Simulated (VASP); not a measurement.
# Zn3Sn2Sb5 in VASP: reference runs

How does Zn3Sn2Sb5 come out in PBE? The cell is run as given.

Program: VASP 6.6.1. These are calculated values, not measurements. Logs are shortened: lines on timing, memory, paths and dates and some standing lists are left out, and cuts for length are marked.

### 1 The cell of the first run

The cell holds a slab with vacuum, 10 atoms: a = 4.486 Å, b = 6.276 Å, c = 23.971 Å, α = 90.00°, β = 90.00°, γ = 90.00°.

### 2 Single point, PBE (the (1 0 0) slab of ZnSnSb2, cut from the database cell, not relaxed)

The input, INCAR:

```
ALGO = Normal
DIPOL = 0.5 0.5 0.500
EDIFF = 1E-7
ENCUT = 520
GGA = PE
IDIPOL = 3
ISIF = 2
ISMEAR = -1
LASPH = True
LCHARG = True
LDIPOL = True
LELF = True
LREAL = False
LVACPOTAV = True
LVHAR = True
LWAVE = False
NBANDS = 56
NELM = 80
PREC = Accurate
SIGMA = 0.05
```

The input, KPOINTS:

```
k-points
0
Gamma
  6 5 1
```

The input, POSCAR:

```
Zn3Sn2Sb5
1.0
    4.4856440300      0.0000000000      0.0000000000
    0.0000000000      6.2755422500      0.0000000000
    0.0000000000      0.0000000000     23.9712880600
Zn Sb Sn
3 5 2
Direct
    0.0000000000      0.0000000000      0.3128743012
    0.0000000000      0.0000000000      0.5000000000
    0.0000000000      0.0000000000      0.6871256988
    0.5000000000      0.7775965800      0.3128743012
    0.0000000000      0.2224034200      0.4064371506
    0.5000000000      0.7775965800      0.5000000000
    0.0000000000      0.2224034200      0.5935628494
    0.5000000000      0.7775965800      0.6871256988
    0.5000000000      0.5000000000      0.4064371506
    0.5000000000      0.5000000000      0.5935628494
```

Potentials or basis: VASP PAW PBE potentials, release 64 (Zn, Sb, Sn_d).

Run with:

```
cat potpaw_PBE.64/Zn/POTCAR potpaw_PBE.64/Sb/POTCAR potpaw_PBE.64/Sn_d/POTCAR > POTCAR
mpirun -np 1 vasp_std > vasp.out
```

OUTCAR:

```text
EDIFF = 1E-7
   ENCUT = 520
   GGA = PE
   ISIF = 2
   ISMEAR = -1
   LASPH = True
   LREAL = False
   NELM = 80
   PREC = Accurate

 ion  position               nearest neighbor table
   1  0.000  0.000  0.313-   5 2.64   4 2.64   4 2.64
   2  0.000  0.000  0.500-   5 2.64   7 2.64   6 2.64   6 2.64
   3  0.000  0.000  0.687-   7 2.64   8 2.64   8 2.64
   4  0.500  0.778  0.313-   1 2.64   1 2.64   9 2.84
   5  0.000  0.222  0.406-   1 2.64   2 2.64   9 2.84   9 2.84
   6  0.500  0.778  0.500-   2 2.64   2 2.64  10 2.84   9 2.84
   7  0.000  0.222  0.594-   2 2.64   3 2.64  10 2.84  10 2.84
   8  0.500  0.778  0.687-   3 2.64   3 2.64  10 2.84
   9  0.500  0.500  0.406-   4 2.84   6 2.84   5 2.84   5 2.84
  10  0.500  0.500  0.594-   6 2.84   8 2.84   7 2.84   7 2.84

  LATTYP: Found a simple orthorhombic cell.
 ALAT       =     4.4856440300
 B/A-ratio  =     1.3990281458
 C/A-ratio  =     5.3440014187

  Lattice vectors:

 A1 = (   4.4856440300,   0.0000000000,   0.0000000000)
 A2 = (   0.0000000000,   6.2755422500,   0.0000000000)
 A3 = (   0.0000000000,   0.0000000000,  23.9712880600)

Analysis of symmetry for initial positions (statically):
=====================================================================
 Subroutine PRICEL returns:
 Original cell was already a primitive cell.

 Routine SETGRP: Setting up the symmetry group for a
 simple orthorhombic supercell.

 Subroutine GETGRP returns: Found  4 space group operations
 (whereof  4 operations were pure point group operations)
 out of a pool of  8 trial point group operations.

The static configuration has the point symmetry C_2v.

Analysis of symmetry for dynamics (positions and initial velocities):
=====================================================================
 Subroutine PRICEL returns:
 Original cell was already a primitive cell.

 Routine SETGRP: Setting up the symmetry group for a
 simple orthorhombic supercell.

 Subroutine GETGRP returns: Found  4 space group operations
 (whereof  4 operations were pure point group operations)
 out of a pool of  8 trial point group operations.

The dynamic configuration has the point symmetry C_2v.

 Subroutine INISYM returns: Found  4 space group operations
 (whereof  4 operations are pure point group operations),
 and found     1 'primitive' translations

----------------------------------------------------------------------------------------

                                     Primitive cell

  volume of cell :     674.7881

  direct lattice vectors                    reciprocal lattice vectors
     4.485644030  0.000000000  0.000000000     0.222933428  0.000000000  0.000000000
     0.000000000  6.275542250  0.000000000     0.000000000  0.159348780  0.000000000
     0.000000000  0.000000000 23.971288060     0.000000000  0.000000000  0.041716573

  length of vectors
     4.485644030  6.275542250 23.971288060     0.222933428  0.159348780  0.041716573

  position of ions in fractional coordinates (direct lattice)
     0.000000000  0.000000000  0.312874301
     0.000000000  0.000000000  0.500000000
     0.000000000  0.000000000  0.687125699
     0.500000000  0.777596580  0.312874301
     0.000000000  0.222403420  0.406437151
     0.500000000  0.777596580  0.500000000
     0.000000000  0.222403420  0.593562849
     0.500000000  0.777596580  0.687125699
     0.500000000  0.500000000  0.406437151
     0.500000000  0.500000000  0.593562849

  ion indices of the primitive-cell ions
   primitive index   ion index
                 1           1
                 2           2
                 3           3
                 4           4
                 5           5
                 6           6
                 7           7
                 8           8
                 9           9
                10          10

----------------------------------------------------------------------------------------

 KPOINTS: k-points

Automatic generation of k-mesh.
 Grid dimensions read from file:
 generate k-points for:    6    5    1

 Generating k-lattice:

  Cartesian coordinates                     Fractional coordinates (reciprocal lattice)
     0.037155571  0.000000000  0.000000000     0.166666667  0.000000000  0.000000000
     0.000000000  0.031869756  0.000000000     0.000000000  0.200000000  0.000000000
     0.000000000  0.000000000  0.041716573     0.000000000  0.000000000  1.000000000

  Length of vectors
     0.037155571  0.031869756  0.041716573

  Shift w.r.t. Gamma in fractional coordinates (k-lattice)
     0.000000000  0.000000000  0.000000000

 Subroutine IBZKPT returns following result:
 ===========================================

 Found     12 irreducible k-points:

 Following reciprocal coordinates:
            Coordinates               Weight
  0.000000  0.000000  0.000000      1.000000
  0.166667  0.000000  0.000000      2.000000
  0.333333  0.000000  0.000000      2.000000
  0.500000  0.000000  0.000000      1.000000
  0.000000  0.200000  0.000000      2.000000
  0.166667  0.200000  0.000000      4.000000
  0.333333  0.200000  0.000000      4.000000
  0.500000  0.200000  0.000000      2.000000
  0.000000  0.400000  0.000000      2.000000
  0.166667  0.400000  0.000000      4.000000
  0.333333  0.400000  0.000000      4.000000
  0.500000  0.400000  0.000000      2.000000
   k-points           NKPTS =     12   k-points in BZ     NKDIM =     12   number of bands    NBANDS=     56
   number of dos      NEDOS =    301   number of ions     NIONS =     10
   total plane-waves  NPLWV = 311040
   dimension x,y,z NGX =    36 NGY =   48 NGZ =  180
   dimension x,y,z NGXF=    72 NGYF=   96 NGZF=  360
   ions per type =               3   5   2
   NGX,Y,Z   is equivalent  to a cutoff of  13.34, 12.72, 12.48 a.u.
   NGXF,Y,Z  is equivalent  to a cutoff of  26.68, 25.43, 24.97 a.u.
 SYSTEM =  unknown system
   PREC   = accura    normal or accurate (medium, high low for compatibility)
   ISTART =      0    job   : 0-new  1-cont  2-samecut
   ICHARG =      2    charge: 1-file 2-atom 10-const
   ISPIN  =      1    spin polarized calculation?
   LNONCOLLINEAR =      F non collinear calculations
   LSORBIT =      F    spin-orbit coupling
   LASPH  =      T    aspherical Exc in radial PAW
   ENCUT  =  520.0 eV  38.22 Ry    6.18 a.u.   8.34 11.67 44.57*2*pi/ulx,y,z
   NELM   =     80;   NELMIN=  2; NELMDL= -5     # of ELM steps
   EDIFF  = 0.1E-06   stopping-criterion for ELM
   LREAL  =      F    real-space projection
   EDIFFG = 0.1E-05   stopping-criterion for IOM
   NSW    =      0    number of steps for IOM
   IBRION =     -1    ionic relax: 0-MD 1-quasi-New 2-CG
   NFREE  =      0    steps in history (QN), initial steepest desc. (CG)
   ISIF   =      2    stress and relaxation
   ISYM   =      2    0-nonsym 1-usesym 2-fastsym
   POTIM  = 0.5000    time-step for ionic-motion
   TEBEG  =    0.0;   TEEND  =   0.0 temperature during run
   PSTRESS=    0.0 pullay stress
   NELECT =      89.0000    total number of electrons
   NUPDOWN=      -1.0000    fix difference up-down
   EMIN   =  10.00;   EMAX   =-10.00  energy-range for DOS
   EFERMI =   0.00;   METHOD = LEGACY
   ISMEAR =    -1;   SIGMA  =   0.05  broadening in eV -4-tet -1-fermi 0-gaus
   EFERMI_NEDOS =   21; number of points for ismear=-14 and -15
   IALGO  =     38    algorithm
   IMIX   =      4    mixing-type and parameters
     AMIX     =   0.40;   BMIX     =  1.00
     AMIX_MAG =   1.60;   BMIX_MAG =  1.00
  volume/ion in A,a.u.               =      67.48       455.37
  Fermi-wavevector in a.u.,A,eV,Ry     =   0.833327  1.574761  9.448357  0.694435
  Thomas-Fermi vector in A             =   1.946533
   LORBIT       =      0    0 simple, 1 ext, 2 COOP (PROOUT), +10 PAW based schemes
   GGA     = PE    functional components
[... 5 lines left out ...]
 non-spin polarized calculation
  energy-cutoff  :      520.00
  volume of cell :      674.79
 maximum number of plane-waves:     18229
 NGX is ok and might be reduce to    36
   NGX = 17   NGY = 23   NGZ = 89

 number of electron      89.0000005 magnetization

 dipolmoment           0.000000      0.000000     -0.000000 electrons x Angstroem

 Free energy of the ion-electron system (eV)
  ---------------------------------------------------
  ext. energy  EPLUGINS =         0.00000000
  ---------------------------------------------------
  free energy    TOTEN  =       -29.93013297 eV

  energy without entropy =      -29.88925658  energy(sigma->0) =      -29.90969477

 E-fermi :  -0.3983     XC(G=0):  -4.6619

 val. band max:       -0.4272313548   @ k =   0.3333   0.4000   0.0000
 cond. band min:      -0.3471699750   @ k =   0.1667   0.4000   0.0000
 fundamental gap:      0.0800613797
 Fermi energy:        -0.3983187194

 k-point     1 :       0.0000    0.0000    0.0000
  band No.  band energies     occupation
      1     -21.9478      2.00000
      2     -21.9422      2.00000
      3     -21.9415      2.00000
      4     -21.9395      2.00000
      5     -21.9339      2.00000
      6     -21.9337      2.00000
[... 48 lines left out ...]
     55       2.8893      0.00000
     56       3.2392      0.00000

 k-point     2 :       0.1667    0.0000    0.0000
  band No.  band energies     occupation
      1     -21.9464      2.00000
      2     -21.9417      2.00000
      3     -21.9404      2.00000
      4     -21.9393      2.00000
      5     -21.9352      2.00000
      6     -21.9343      2.00000
[... 48 lines left out ...]
     55       3.1451      0.00000
     56       3.3453      0.00000

 k-point     3 :       0.3333    0.0000    0.0000
  band No.  band energies     occupation
      1     -21.9445      2.00000
      2     -21.9415      2.00000
      3     -21.9410      2.00000
      4     -21.9392      2.00000
      5     -21.9365      2.00000
      6     -21.9326      2.00000
[... 464 lines left out ...]
 k-point    11 :       0.3333    0.4000    0.0000
  band No.  band energies     occupation
      1     -21.9446      2.00000
      2     -21.9416      2.00000
      3     -21.9411      2.00000
      4     -21.9393      2.00000
      5     -21.9365      2.00000
      6     -21.9326      2.00000
[... 48 lines left out ...]
     55       4.0083      0.00000
     56       4.1255      0.00000

 k-point    12 :       0.5000    0.4000    0.0000
  band No.  band energies     occupation
      1     -21.9439      2.00000
      2     -21.9426      2.00000
      3     -21.9423      2.00000
      4     -21.9392      2.00000
      5     -21.9359      2.00000
      6     -21.9310      2.00000
[... 48 lines left out ...]
     55       3.9140      0.00000
     56       4.1490      0.00000

------------------------ aborting loop because EDIFF is reached ----------------------------------------

  FORCE on cell =-STRESS in cart. coord.  units (eV):
  Direction    XX          YY          ZZ          XY          YZ          ZX
  --------------------------------------------------------------------------------------
  -------------------------------------------------------------------------------------
  Total        3.0200786      0.5834384      2.4150443      0.0000000      0.0000000      0.0000000
  in kB        7.1706973      1.3852818      5.7341395      0.0000000      0.0000000      0.0000000
  external PRESSURE =       4.7633729 kB  Pullay stress =       0.0000000 kB

 VOLUME and BASIS-vectors are now :
 -----------------------------------------------------------------------------
  energy-cutoff  :      520.00
  volume of cell :      674.79
      direct lattice vectors                 reciprocal lattice vectors
     4.485644030  0.000000000  0.000000000     0.222933428  0.000000000  0.000000000
     0.000000000  6.275542250  0.000000000     0.000000000  0.159348780  0.000000000
     0.000000000  0.000000000 23.971288060     0.000000000  0.000000000  0.041716573

 POSITION                                       TOTAL-FORCE (eV/Angst)
 -----------------------------------------------------------------------------------
      0.00000      0.00000      7.50000        -0.000000     -0.692810      0.557679
      0.00000      0.00000     11.98564        -0.000000     -0.235978      0.000000
      0.00000      0.00000     16.47129        -0.000000     -0.692810     -0.557679
      2.24282      4.87984      7.50000        -0.000000      0.181462     -0.696580
      0.00000      1.39570      9.74282        -0.000000      0.101422     -0.213151
      2.24282      4.87984     11.98564        -0.000000      0.058266      0.000000
      0.00000      1.39570     14.22847        -0.000000      0.101422      0.213151
      2.24282      4.87984     16.47129        -0.000000      0.181462      0.696580
      2.24282      3.13777      9.74282         0.000000      0.498781     -0.053437
      2.24282      3.13777     14.22847         0.000000      0.498781      0.053437
 -----------------------------------------------------------------------------------
    total drift:                                0.000000      0.002648     -0.000000

  FREE ENERGIE OF THE ION-ELECTRON SYSTEM (eV)
  ---------------------------------------------------
  free  energy   TOTEN  =       -29.9301329651 eV

  energy  without entropy=      -29.8892565772  energy(sigma->0) =      -29.90969477

 vacuum level on the upper side and lower side of the slab         3.970         3.970
```

Run time: 17 min. Hardware: 1 thread of Intel Xeon Platinum 8488C (Sapphire Rapids), shared host; peak memory 0.91 GiB.

What came out:

* Free energy: -29.9301 eV
* Largest force: 0.889 eV/Å
* Band gap on the k mesh: none (metal or under the smearing width)
* Work function of the upper face: 4.37 eV
* Work function of the lower face: 4.37 eV

Forces in eV/Å, atoms in the order of the input:
```
Zn   0.000 -0.693  0.558
Zn   0.000 -0.236  0.000
Zn   0.000 -0.693 -0.558
Sb   0.000  0.181 -0.697
Sb   0.000  0.101 -0.213
Sb   0.000  0.058  0.000
Sb   0.000  0.101  0.213
Sb   0.000  0.181  0.697
Sn   0.000  0.499 -0.053
Sn   0.000  0.499  0.053
```

Levels at points of the mesh, in eV from the Fermi level:
```csv
k point,band 42,band 43,band 44,band 45,band 46,band 47,band 48,band 49
"(0.00, 0.00, 0.00)",-0.46,-0.06,0.09,0.14,0.73,1.17,1.23,1.81
"(0.50, 0.00, 0.00)",-1.52,-1.23,-0.54,-0.34,1.09,1.25,1.28,1.59
```

Spin-orbit coupling is left out, which matters for the levels of Sb.
